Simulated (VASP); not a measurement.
# Mo4N in VASP: further runs

Runs on Mo4N. Level: PBEsol. Tasks: single point.

Everything below comes from runs of VASP 6.6.1. Logs are shortened: lines on timing, memory, paths and dates and some standing lists are left out, and cuts for length are marked.

### 1 The cell of the first run

The cell holds a slab with vacuum, 5 atoms: a = 2.710 Å, b = 2.710 Å, c = 25.638 Å, α = 90.00°, β = 90.00°, γ = 109.47°.

### 2 Single point, PBEsol

The input, INCAR:

```
SYSTEM = Mo4N
ALGO = Normal
DIPOL = 0.5 0.5 0.497
EDIFF = 1E-6
ENCUT = 520
GGA = PS
IDIPOL = 3
ISIF = 2
ISMEAR = 0
LASPH = .TRUE.
LCHARG = .TRUE.
LDIPOL = .TRUE.
LELF = .TRUE.
LREAL = .FALSE.
LVACPOTAV = .TRUE.
LVHAR = .TRUE.
LWAVE = .FALSE.
NBANDS = 38
NELM = 60
PREC = Accurate
SIGMA = 0.1
```

The input, KPOINTS:

```
k-points
0
G
  11 11 1
  0 0 0
```

The input, POSCAR:

```
Mo4N
1.0
    2.7100592319      0.0000000000      0.0000000000
   -0.9033530773      2.5550683471      0.0000000000
    0.0000000000      0.0000000000     25.6382622909
Mo N
4 1
Direct
    0.5000000000      0.5000000000      0.3315357299
    0.0000000000      0.0000000000      0.4178424410
    0.5000000000      0.5000000000      0.5041718993
    0.0000000000      0.0000000000      0.5867100328
    0.2500000000      0.2500000000      0.6459928860
```

Potentials or basis: VASP PAW PBE potentials, release 64 (Mo_sv, N).

The run is started by

```
cat potpaw_PBE.64/Mo_sv/POTCAR potpaw_PBE.64/N/POTCAR > POTCAR
mpirun -np 1 vasp_std > vasp.out
```

OUTCAR:

```text
SYSTEM = Mo4N
   EDIFF = 1E-6
   ENCUT = 520
   GGA = PS
   ISIF = 2
   ISMEAR = 0
   LASPH = .TRUE.
   LREAL = .FALSE.
   NELM = 60
   PREC = Accurate

 ion  position               nearest neighbor table
   1  0.500  0.500  0.332-   2 2.71   2 2.71   2 3.13   2 3.13
   2  0.000  0.000  0.418-   1 2.71   1 2.71   3 2.71   3 2.71   1 3.13   1 3.13   3 3.13   3 3.13

   3  0.500  0.500  0.504-   4 2.63   4 2.63   2 2.71   2 2.71   4 3.06   4 3.06   2 3.13   2 3.13

   4  0.000  0.000  0.587-   5 1.71   3 2.63   3 2.63   3 3.06   3 3.06
   5  0.250  0.250  0.646-   4 1.71

  LATTYP: Found a base centered orthorhombic cell.
 ALAT       =     3.1293068541
 B/A-ratio  =     1.4142135624
 C/A-ratio  =     8.1929524607

  Lattice vectors:

 A1 = (   2.7100592319,   0.0000000000,   0.0000000000)
 A2 = (  -0.9033530773,   2.5550683471,   0.0000000000)
 A3 = (   0.0000000000,   0.0000000000,  25.6382622909)

Analysis of symmetry for initial positions (statically):
=====================================================================
 Subroutine PRICEL returns:
 Original cell was already a primitive cell.

 Routine SETGRP: Setting up the symmetry group for a
 base centered orthorhombic supercell.

 Subroutine GETGRP returns: Found  2 space group operations
 (whereof  2 operations were pure point group operations)
 out of a pool of  8 trial point group operations.

The static configuration has the point symmetry C_1h.

Analysis of symmetry for dynamics (positions and initial velocities):
=====================================================================
 Subroutine PRICEL returns:
 Original cell was already a primitive cell.

 Routine SETGRP: Setting up the symmetry group for a
 base centered orthorhombic supercell.

 Subroutine GETGRP returns: Found  2 space group operations
 (whereof  2 operations were pure point group operations)
 out of a pool of  8 trial point group operations.

The dynamic configuration has the point symmetry C_1h.

 Subroutine INISYM returns: Found  2 space group operations
 (whereof  2 operations are pure point group operations),
 and found     1 'primitive' translations

----------------------------------------------------------------------------------------

                                     Primitive cell

  volume of cell :     177.5292

  direct lattice vectors                    reciprocal lattice vectors
[... 99 lines left out ...]
   ISIF   =      2    stress and relaxation
   ISYM   =      2    0-nonsym 1-usesym 2-fastsym
   POTIM  = 0.5000    time-step for ionic-motion
   TEBEG  =    0.0;   TEEND  =   0.0 temperature during run
   PSTRESS=    0.0 pullay stress
   NELECT =      61.0000    total number of electrons
   NUPDOWN=      -1.0000    fix difference up-down
   EMIN   =  10.00;   EMAX   =-10.00  energy-range for DOS
   EFERMI =   0.00;   METHOD = LEGACY
   ISMEAR =     0;   SIGMA  =   0.10  broadening in eV -4-tet -1-fermi 0-gaus
   EFERMI_NEDOS =   21; number of points for ismear=-14 and -15
   IALGO  =     38    algorithm
   IMIX   =      4    mixing-type and parameters
     AMIX     =   0.40;   BMIX     =  1.00
     AMIX_MAG =   1.60;   BMIX_MAG =  1.00
  volume/ion in A,a.u.               =      35.51       239.61
  Fermi-wavevector in a.u.,A,eV,Ry     =   1.146643  2.166841 17.888800  1.314790
  Thomas-Fermi vector in A             =   2.283326
   LORBIT       =      0    0 simple, 1 ext, 2 COOP (PROOUT), +10 PAW based schemes
   GGA     = PS    functional components
   LHFCALC =     F    Hartree Fock is set to
   AEXX    =    0.0000 exact exchange contribution
   IVDW    =     0    specifies the selected vdW correction
   LEPSILON=     F    determine dielectric tensor
   LRPA    =     F    only Hartree local field effects (RPA)
 non-spin polarized calculation
 Gauss-broadening in eV      SIGMA  =   0.10
  energy-cutoff  :      520.00
  volume of cell :      177.53
 maximum number of plane-waves:      4832
   NGX = 11   NGY = 11   NGZ = 95

 dipolmoment           0.000000      0.000000     -0.003667 electrons x Angstroem

 number of electron      60.9999988 magnetization

 dipolmoment           0.000000      0.000000      0.097945 electrons x Angstroem

 Free energy of the ion-electron system (eV)
  ---------------------------------------------------
  ext. energy  EPLUGINS =         0.00000000
  ---------------------------------------------------
  free energy    TOTEN  =       -51.95561232 eV

  energy without entropy =      -51.93309068  energy(sigma->0) =      -51.94435150

 E-fermi :   0.9020     XC(G=0):  -5.9168

 val. band max:        0.8993932221   @ k =  -0.2727   0.2727   0.0000
 cond. band min:       0.9062548764   @ k =  -0.1818   0.0909   0.0000
 fundamental gap:      0.0068616543
 Fermi energy:         0.9020487955

 k-point     1 :       0.0000    0.0000    0.0000
  band No.  band energies     occupation
      1     -60.2706      2.00000
      2     -60.1969      2.00000
      3     -60.0169      2.00000
      4     -59.9589      2.00000
      5     -35.0416      2.00000
      6     -34.6816      2.00000
[... 973 lines left out ...]
     37       1.9761      0.00000
     38       2.7477      0.00000

 [... further k-points ...]

------------------------ aborting loop because EDIFF is reached ----------------------------------------

  FORCE on cell =-STRESS in cart. coord.  units (eV):
  Direction    XX          YY          ZZ          XY          YZ          ZX
  --------------------------------------------------------------------------------------
  -------------------------------------------------------------------------------------
  Total        1.0128251      1.5500325      1.8860406      0.7597261      1.6798166      1.1878102
  in kB        9.1406090     13.9888337     17.0212607      6.8564252     15.1601172     10.7198259
  external PRESSURE =      13.3835678 kB  Pullay stress =       0.0000000 kB

 VOLUME and BASIS-vectors are now :
 -----------------------------------------------------------------------------
  energy-cutoff  :      520.00
  volume of cell :      177.53
      direct lattice vectors                 reciprocal lattice vectors
     2.710059232  0.000000000  0.000000000     0.368995625  0.130459654  0.000000000
    -0.903353077  2.555068347  0.000000000     0.000000000  0.391378963  0.000000000
     0.000000000  0.000000000 25.638262291     0.000000000  0.000000000  0.039004204

 POSITION                                       TOTAL-FORCE (eV/Angst)
 -----------------------------------------------------------------------------------
      0.90335      1.27753      8.50000        -0.056616     -0.080067      0.697471
      0.00000      0.00000     10.71275         0.192645      0.272442     -0.619540
      0.90335      1.27753     12.92609        -0.358114     -0.506449     -1.722065
      0.00000      0.00000     15.04223        -0.367081     -0.519131      1.534728
      0.45168      0.63877     16.56214         0.589165      0.833205      0.109405
 -----------------------------------------------------------------------------------
    total drift:                                0.000012      0.000017     -0.000513

  FREE ENERGIE OF THE ION-ELECTRON SYSTEM (eV)
  ---------------------------------------------------
  free  energy   TOTEN  =       -51.9556123234 eV

  energy  without entropy=      -51.9330906762  energy(sigma->0) =      -51.94435150

 vacuum level on the upper side and lower side of the slab         8.203         5.646
```

OSZICAR:

```text
N       E                     dE             d eps       ncg     rms          rms(c)
DAV:   1     0.659789230375E+03    0.65979E+03   -0.38447E+04  3432   0.146E+03
DAV:   2    -0.293677392955E+02   -0.68916E+03   -0.67219E+03  3232   0.448E+02
DAV:   3    -0.563010034038E+02   -0.26933E+02   -0.25710E+02  3564   0.787E+01
[... 26 lines left out ...]
DAV:  30    -0.519556001793E+02   -0.84001E-05   -0.19641E-06  2246   0.846E-03    0.154E-03
DAV:  31    -0.519556037513E+02   -0.35720E-05   -0.49972E-07  1754   0.433E-03    0.302E-03
DAV:  32    -0.519556080276E+02   -0.42763E-05   -0.21952E-07  1766   0.196E-03    0.272E-03
DAV:  33    -0.519556114329E+02   -0.34053E-05   -0.42603E-07  1828   0.273E-03    0.129E-03
DAV:  34    -0.519556123234E+02   -0.89052E-06   -0.49597E-08  1464   0.102E-03
   1 F= -.51955612E+02 E0= -.51944351E+02  d E =-.225216E-01
```

It took 4.6 min on 1 thread of AMD EPYC 9R45 (Zen 5), shared host; peak memory 0.35 GiB.

What came out:

```
Free energy            : -51.9556 eV
Largest force          : 1.830 eV/Å
Band gap on the k mesh : zero (an odd number of electrons rules out a gap without spin polarisation)
```

Forces on the atoms (eV/Å):
```
Mo  -0.057 -0.080  0.697
Mo   0.193  0.272 -0.620
Mo  -0.358 -0.506 -1.722
Mo  -0.367 -0.519  1.535
N    0.589  0.833  0.109
```

Levels at points of the mesh, in eV from the Fermi level:
| k point | band 28 | band 29 | band 30 | band 31 | band 32 | band 33 | band 34 | band 35 |
| --- | --- | --- | --- | --- | --- | --- | --- | --- |
| (0.00, 0.00, 0.00) | -1.46 | -1.01 | -0.70 | 0.29 | 0.38 | 0.60 | 1.19 | 1.30 |

Caveat: the PAW data sets were made with another functional, which shifts forces and pressure a little.

### 3 Single point, PBEsol

The input, INCAR:

```
SYSTEM = Mo4N
  ALGO = Normal
  DIPOL = 0.5 0.5 0.496
  EDIFF = 1E-7
  ENCUT = 520
  GGA = PS
  IDIPOL = 3
  ISIF = 2
  ISMEAR = 0
  LASPH = .TRUE.
  LCHARG = .FALSE.
  LDIPOL = .TRUE.
  LREAL = .FALSE.
  LWAVE = .FALSE.
  NBANDS = 38
  NELM = 100
  PREC = Accurate
  SIGMA = 0.1
```

KPOINTS is that of step 2.

POSCAR, as its differences from that of step 2:

```diff
@@ -12,2 +12,2 @@
     0.0000000000      0.0000000000      0.5867100328
-    0.2500000000      0.2500000000      0.6459928860
+    0.2500000000      0.7500000000      0.6388624760
```

Potentials or basis: VASP PAW PBE potentials, release 64 (Mo_sv, N).

The run is started by

```
cat potpaw_PBE.64/Mo_sv/POTCAR potpaw_PBE.64/N/POTCAR > POTCAR
mpirun -np 1 vasp_std > vasp.out
```

Run time: 5.3 min. Hardware: 1 thread of AMD EPYC 9R45 (Zen 5), shared host; peak memory 0.35 GiB.

The run converged. Its results:

| Property | Result |
| --- | --- |
| Free energy | -52.6995 eV |
| Largest force | 2.705 eV/Å |
| Band gap on the k mesh | zero (an odd number of electrons rules out a gap without spin polarisation) |

Forces on the atoms (eV/Å):
```
Mo   0.026 -0.019  0.664
Mo  -0.003  0.002 -0.754
Mo  -0.186  0.132 -1.426
Mo  -1.870  1.323  1.438
N    2.033 -1.438  0.079
```

Levels at points of the mesh, in eV from the Fermi level:
```
           k point  band 27  band 28  band 29  band 30  band 31  band 32  band 33  band 34  band 35  band 36
(0.00, 0.00, 0.00)    -1.66    -1.44    -1.10    -0.73     0.20     0.58     0.87     1.07     1.49     1.64
```

Caveat: the PAW data sets were made with another functional, which shifts forces and pressure a little.

The gap in the log of VASP goes by the Fermi energy; the results here count the filled bands.